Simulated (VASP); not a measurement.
The system is TiPd.

```
Pd Ti
1.0
     3.18000    0.00000    0.00000
     0.00000    3.18000    0.00000
     0.00000    0.00000    3.18000
Pd Ti
1 1
Direct
  0.00000 0.00000 0.00000
  0.50000 0.50000 0.50000
```

| Item | Value |
| --- | --- |
| Program | VASP 6.6.1 |
| Task | relaxation of cell and atoms |
| Functional | rev-vdW-DF2 |
| Potentials or basis | VASP PAW PBE potentials, release 64 (Pd, Ti) |
| Cutoff | 580 eV |
| k mesh | 8 × 8 × 8 |
| Occupations | methfessel-paxton, width 0.2 eV |
| Spin | no spin polarisation |

At the start: pressure -4.9 GPa; volume 16.08 Å³/atom.

Task: Where does the relaxation end?

Result: Over 3 steps the energy falls by 7.9 meV/atom and the volume is 15.58 Å³/atom (-3.1 %); space group Pm-3m (No. 221, to 0.05 Å).

The path:
```
step  energy change (eV)  largest force (eV/Å)  pressure (GPa)  volume (Å³)
   1              0.0000                0.0000           -4.90        32.16
   2              0.0113                0.0000            7.37        29.92
   3             -0.0158                0.0000           -0.03        31.16
```

Final structure:
```cif
data_structure
_symmetry_space_group_name_H-M 'P 1'
_symmetry_Int_Tables_number 1
_cell_length_a 3.1468
_cell_length_b 3.1468
_cell_length_c 3.1468
_cell_angle_alpha 90.000
_cell_angle_beta 90.000
_cell_angle_gamma 90.000
_cell_volume 31.16
loop_
_atom_site_label
_atom_site_type_symbol
_atom_site_fract_x
_atom_site_fract_y
_atom_site_fract_z
_atom_site_occupancy
Pd1 Pd 0.00000 0.00000 0.00000 1
Ti1 Ti 0.50000 0.50000 0.50000 1
```

Caveat: the PAW data sets were made with another functional, which shifts forces and pressure a little.

Cost: the rev-vdW-DF2 cell relaxation behind this (2 atoms in its input) took 3.8 min of wall time on one MPI rank of AMD EPYC 7R43 (Zen 3). Command: `mpirun -np 1 vasp_std > vasp.out`. The host was shared, so the time is rough.
